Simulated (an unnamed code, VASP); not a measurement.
# ZnGeP2: VASP beside the unnamed code

Aim: how closely do two programs agree when they are given the same cell, functional and k mesh? The cell is taken from a series of runs on this material, whose earlier steps may have relaxed, scaled, displaced or heated it; both programs get it as it stands.

Program: the unnamed code. Level of theory: plane waves, with VASP 6.6.1 beside it; LDA. Results are calculated unless marked as measured.

### 1. Starting point

The structure is tetragonal, space group I-42d (No. 122). Conventional cell: a = 5.460 Å, b = 5.460 Å, c = 10.760 Å, α = 90.00°, β = 90.00°, γ = 90.00°. Nearest to Zn lie 4 P at 2.40 Å. Nearest to Ge lie 4 P at 2.31 Å. Nearest to P lie 2 Ge at 2.31 Å and 2 Zn at 2.40 Å. Farther neighbours are not listed.

### 2. The unnamed code: dielectric response, LDA

The unnamed code runs on its default PAW (the set named soft_2) files.

The response to a field tests empty states and converges slowly with the mesh.

Contents of input.yaml:

```yaml
crystal:
  lattice:
    - [-2.73, 2.73, 5.38]
    - [2.73, -2.73, 5.38]
    - [2.73, 2.73, -5.38]
  atoms:
    - { symbol: Zn, position: [0.0, 0.0, 0.0] }
    - { symbol: Zn, position: [0.75, 0.25, 0.5] }
    - { symbol: Ge, position: [0.5, 0.5, 0.0] }
    - { symbol: Ge, position: [0.25, 0.75, 0.5] }
    - { symbol: P, position: [0.375, 0.389, 0.514] }
    - { symbol: P, position: [0.611, 0.125, 0.986] }
    - { symbol: P, position: [0.875, 0.861, 0.486] }
    - { symbol: P, position: [0.139, 0.625, 0.014] }
kpoints:
  mp_grid: { grid: [6, 6, 6] }
scf:
  occupations: { method: fixed }
hamiltonian:
  xc: lda
  pseudopotentials: { kind: paw }
dielectric: {}
```

Started as:

```bash
$ dft run input.yaml --threads 8 --pin off --max-ram 16384MiB --backend cpu --events-out ev --progress --plain --runs-dir out
```

Numbers of over 12 decimals in the logs are rounded to 6 here.

What it wrote:

```text
Engine: dft, x86_64-unknown-linux-gnu
Pseudopotentials: kind: paw
Pseudopotential: Zn, paw, valence charge 12, recommended cutoff 420 eV (normal), Zn.paw
Pseudopotential: Ge, paw, valence charge 14, recommended cutoff 420 eV (normal), Ge.paw
Pseudopotential: P, paw, valence charge 5, recommended cutoff 420 eV (normal), P.paw
Functional definition: SPW92
  exchange = slater_x
  correlation = pw_c
Crystal: 8 atoms, lattice volume = 160.386 Å³
Basis set: ecut = 420 eV, 3081 PW (Γ), exchange–correlation on 96×96×96 points (8 copies of the dense FFT grid, shifted against one another)
Bands: 44, of which v1, the nominal top of the filled ones, is band 36 counted from 1 (35 counted from 0)
Symmetry: 8 space group operations
k-points: 112 of 216 (irreducible under 1 space group operation, time reversal used)
Non-local potential: Zn, projectors of the file, l = 0: 2, l = 1: 2, l = 2: 3, l = 3: 1
Non-local potential: Ge, projectors of the file, l = 0: 2, l = 1: 2, l = 2: 3, l = 3: 1
Non-local potential: P, projectors of the file, l = 0: 2, l = 1: 2, l = 2: 2
PAW form: soft (Blöchl's): semilocal exchange-correlation on the pseudo side does not see the compensation charge
PAW frozen core: Zn, regenerated for the run's functional, and the local potential with it (the file was generated under x = pbe(κ = 0.804, μ = 0.219515), c = pbe(β = 0.066725))
PAW frozen core: Ge, regenerated for the run's functional, and the local potential with it (the file was generated under x = pbe(κ = 0.804, μ = 0.219515), c = pbe(β = 0.066725))
PAW frozen core: P, regenerated for the run's functional, and the local potential with it (the file was generated under x = pbe(κ = 0.804, μ = 0.219515), c = pbe(β = 0.066725))
PAW one-centre angular grid: Zn, 590 points (default); XC on 64 Gauss nodes
PAW one-centre angular grid: Ge, 590 points (default); XC on 64 Gauss nodes
PAW one-centre angular grid: P, 110 points (default); XC on 64 Gauss nodes
Initial density: superposition of atomic densities (neutral atoms: chi_scale 0, normalization atom), corrected by the library's trained network
Initial wavefunctions: pseudopotential atomic-orbital guess
Functional: x = slater, c = lda
SCF iter   1: F=—  HF=-17829.363385 eV  |F-HF|=—  |Δ(HF+E_count)|=         —  Δρ=5.79e-3  dr2=4.40e-2  ethr=1.77e-3  ⟨swp⟩=5.4  Hψ=18883  notcnv=0  defer=607
preconditioner: auto → Resta (q_TF=auto, 2.387 Å⁻¹)  ε∞=6.2  [insulator: Δε(μ)=1.210 eV  Ē_g=9.232 eV  n_scr=36 (ndim 8)  ℏωp=21.1 eV  f_vac=0.006  ε∞_Penn≈6.2]
SCF iter   2: F=—  HF=-17829.348486 eV  |F-HF|=—  |Δ(HF+E_count)|=   1.49e-2  Δρ=2.80e-3  dr2=1.12e-2  ethr=6.11e-5  ⟨swp⟩=3.1  Hψ=9067  notcnv=0  defer=672
SCF iter   3: F=—  HF=-17829.346647 eV  |F-HF|=—  |Δ(HF+E_count)|=   1.84e-3  Δρ=1.83e-3  dr2=2.78e-3  ethr=1.56e-5  ⟨swp⟩=3.0  Hψ=7569  notcnv=0  defer=672
SCF iter   4: F=—  HF=-17829.345234 eV  |F-HF|=—  |Δ(HF+E_count)|=   1.41e-3  Δρ=3.33e-4  dr2=1.67e-4  ethr=3.86e-6  ⟨swp⟩=2.0  Hψ=7306  notcnv=0  defer=672
SCF iter   5: F=—  HF=-17829.345216 eV  |F-HF|=—  |Δ(HF+E_count)|=   1.76e-5  Δρ=7.06e-5  dr2=1.19e-5  ethr=2.32e-7  ⟨swp⟩=3.0  Hψ=9008  notcnv=0  defer=660
SCF iter   6: F=—  HF=-17829.345218 eV  |F-HF|=—  |Δ(HF+E_count)|=   2.19e-6  Δρ=2.96e-5  dr2=9.59e-7  ethr=1.66e-8  ⟨swp⟩=2.0  Hψ=8558  notcnv=0  defer=656
SCF iter   7: F=—  HF=-17829.345266 eV  |F-HF|=—  |Δ(HF+E_count)|=   4.80e-5  Δρ=1.18e-5  dr2=2.27e-7  ethr=1.33e-9  ⟨swp⟩=2.0  Hψ=8749  notcnv=0  defer=659
SCF iter   8: F=—  HF=-17829.345266 eV  |F-HF|=—  |Δ(HF+E_count)|=   3.13e-8  Δρ=3.76e-6  dr2=2.06e-8  ethr=3.16e-10  ⟨swp⟩=2.0  Hψ=8622  notcnv=0  defer=659
SCF iter   9: F=—  HF=-17829.345266 eV  |F-HF|=—  |Δ(HF+E_count)|=   8.11e-9  Δρ=8.69e-7  dr2=9.88e-10  ethr=2.86e-11  ⟨swp⟩=3.0  Hψ=8753  notcnv=0  defer=659
SCF iter  10: F=-17829.345266 eV  HF=-17829.345266 eV  |F-HF|=3.64e-12  |Δ(HF+E_count)|=  2.40e-10  Δρ=1.81e-7  dr2=5.49e-11  ethr=1.00e-12  ⟨swp⟩=11.0  Hψ=27378  notcnv=0
SCF 1 converged in 10 iterations: F = -17829.345266 eV  dr2 = 5.49e-11
  greatest PAW one-centre occupation: 0.998 electrons in one spin orbital (limit 2), on the Ge atom at site 2 (counted from 0), in its partial waves of l = 2
NSCF: frozen V_eff on 4 k-points
DFPT response loops at Γ: preconditioner auto → Resta (q_TF=auto, 2.387 Å⁻¹)  ε∞=6.9 (no band partly filled); β = 1.00, the filter's whole step (`scf.mixing.beta` (0.50) is not read by the response loops at its default; to damp them type it under 1.00, their step now; it binds the ground state too); Broyden in place of MSR1
── the response to a field inside a basis, on 10×10×12 k-points: an SCF that follows is theirs, and a resumed run solves both again ──
Bands: 37, of which v1, the nominal top of the filled ones, is band 36 counted from 1 (35 counted from 0)
k-points: 330
Initial density: handed on by an earlier stage of this run
Initial wavefunctions: pseudopotential atomic-orbital guess (no wavefunctions were taken with the density)
Eigensolver: Dense (330 Hₖ)
SCF iter   1: F=—  HF=-17829.229003 eV  |F-HF|=—  |Δ(HF+E_count)|=         —  Δρ=2.74e-4  dr2=5.69e-5  ethr=1.00e-1
preconditioner: auto → Resta (q_TF=auto, 2.387 Å⁻¹)  ε∞=4.7  [insulator: Δε(μ)=1.298 eV  Ē_g=13.010 eV  n_scr=36 (ndim 8)  ℏωp=24.9 eV  f_vac=0.003  ε∞_Penn≈4.7]
SCF iter   2: F=—  HF=-17829.228995 eV  |F-HF|=—  |Δ(HF+E_count)|=   8.24e-6  Δρ=1.40e-4  dr2=1.87e-5  ethr=7.91e-8
SCF iter   3: F=—  HF=-17829.228994 eV  |F-HF|=—  |Δ(HF+E_count)|=   1.14e-6  Δρ=7.73e-5  dr2=5.45e-6  ethr=2.60e-8
SCF iter   4: F=—  HF=-17829.228994 eV  |F-HF|=—  |Δ(HF+E_count)|=   1.10e-7  Δρ=1.13e-5  dr2=3.35e-7  ethr=7.57e-9
SCF iter   5: F=-17829.228994 eV  HF=-17829.228994 eV  |F-HF|=1.79e-8  |Δ(HF+E_count)|=   1.12e-8  Δρ=4.43e-6  dr2=3.17e-8  ethr=4.66e-10
SCF 1 converged in 5 iterations: F = -17829.228994 eV  dr2 = 3.17e-8
  greatest PAW one-centre occupation: 0.998 electrons in one spin orbital (limit 2), on the Ge atom at site 3 (counted from 0), in its partial waves of l = 2
DFPT response loops at Γ: preconditioner auto → Resta (q_TF=auto, 2.387 Å⁻¹)  ε∞=6.8 (no band partly filled); β = 1.00, the filter's whole step (`scf.mixing.beta` (0.50) is not read by the response loops at its default; to damp them type it under 1.00, their step now; it binds the ground state too); Broyden in place of MSR1
SCF converged after 10 iterations
Free energy (F): -17829.345266 eV
Harris-Foulkes:  -17829.345266 eV  (|F-HF|=3.64e-12)
Internal energy: -17829.345266 eV  (E = F + TS)
E sigma→0 (E₀):  -17829.345266 eV
Fermi energy:    6.988718 eV
--- Per-component energies (eV) ---
  E_band       = -304.401313
  E_kinetic    = 768.187460
  E_local      = -9310.447389  (includes V_loc(G=0)·N_el)
  E_nonlocal   = 2214.866490
  E_hartree    = 3981.535140
  E_xc         = -666.768411
  E_vxc        = -481.573468  (∫ρ·V_xc dr)
  E_paw        = -9552.525255  (= ΣΔE_a)
  E_vpaw       = -1458.504751  (= ΣTr[D̂ρ^β])
  E_aug_tail   = -0.000118  (compensation charges beyond the density's cutoff)
  E_ewald      = -5271.593523
  E_core_change = 7.400341  (= ΣΔE_core)
  E_smearing   = -0.000000  (= −TS)
  E_closure    = -0.000000  (closes the sum)
  Σ components = -17829.345266   (vs F -17829.345266, Δ=0.00e0)
--- Band table (eV; the first three rows and the last of 112) ---
  k-point 0: bands = [... 32 lower, 4.5887, 6.9328, 6.9328, 6.9887, 8.2899, 8.3631, 8.6894, 10.1287, ... 4 higher]
  k-point 1: bands = [... 32 lower, 4.8307, 5.4069, 6.2992, 6.8341, 8.6924, 9.0308, 10.0356, 10.0702, ... 4 higher]
  k-point 2: bands = [... 32 lower, 5.1337, 5.2466, 5.8720, 6.5566, 8.9750, 9.0047, 9.6643, 10.5824, ... 4 higher]
  k-point 111: bands = [... 32 lower, 5.0978, 5.0978, 5.7776, 5.7776, 8.3324, 8.3324, 8.4788, 8.4788, ... 4 higher]
--- Dielectric response (ions clamped): 3 representative field directions + reference, inside a basis on a mesh of 1200 k-points (Σ response iterations 12) ---
  ε∞ (high-frequency dielectric tensor):
       12.180520     0.000000     0.000000
        0.000000    12.180520     0.000000
        0.000000     0.000000    12.623177
  Born effective charges Z* (e; rows j = field, columns β = displacement):
    site 0:
         1.75995    0.06083    0.00000
        -0.06083    1.75995    0.00000
         0.00000    0.00000    1.54281
    site 1:
         1.75995   -0.06083    0.00000
         0.06083    1.75995    0.00000
         0.00000    0.00000    1.54281
    site 2:
         2.00929   -0.19569    0.00000
         0.19569    2.00929    0.00000
         0.00000    0.00000    2.23388
    site 3:
         2.00929    0.19569    0.00000
        -0.19569    2.00929    0.00000
        -0.00000    0.00000    2.23388
    site 4:
        -1.80216   -0.00000    0.00000
        -0.00000   -1.96709    0.09440
        -0.00000   -0.02625   -1.88835
    site 5:
        -1.96709   -0.00000   -0.09440
        -0.00000   -1.80216   -0.00000
         0.02625   -0.00000   -1.88835
    site 6:
        -1.80216   -0.00000   -0.00000
        -0.00000   -1.96709   -0.09440
         0.00000    0.02625   -1.88835
    site 7:
        -1.96709    0.00000    0.09440
         0.00000   -1.80216   -0.00000
        -0.02625   -0.00000   -1.88835
  Z* charge neutrality: 1.432e-2 e pre-enforcement
  solved inside a basis spanned on kpoints, on 10×10×12 k-points transformed towards the longest dipole: ε∞ is read to err by 6.0e-2, Z* by 2.0e-2 e (field_mesh: kpoints solves on kpoints); Z* is corrected for what the basis lacks
```

Run time: 3.3 min. Hardware: 8 threads of Intel Xeon at 2.70GHz, shared host; peak memory 4.5 GiB.

Reading the cycles: dr2 is the Hartree energy of the density residual (eV), the measure of convergence; HF is the Harris–Foulkes estimate of the energy, which meets the free energy F at convergence.

(Part 1 of 2 ends here.)

[Lines on the potential files, build, host, timing and source positions are cut from VASP's logs without a mark.]

[Logs are printed without paths, hosts, clocks, repeated set-up lines and the standing remarks that a program may print on its own settings, such as how far it seeks lower states.]

[Hosts, paths, dates, database ids (printed as entryN), source tags and the programs' standing remarks are cut or masked in the printed files.]

[VASP runs that did not converge can be left out without a line of their own.]
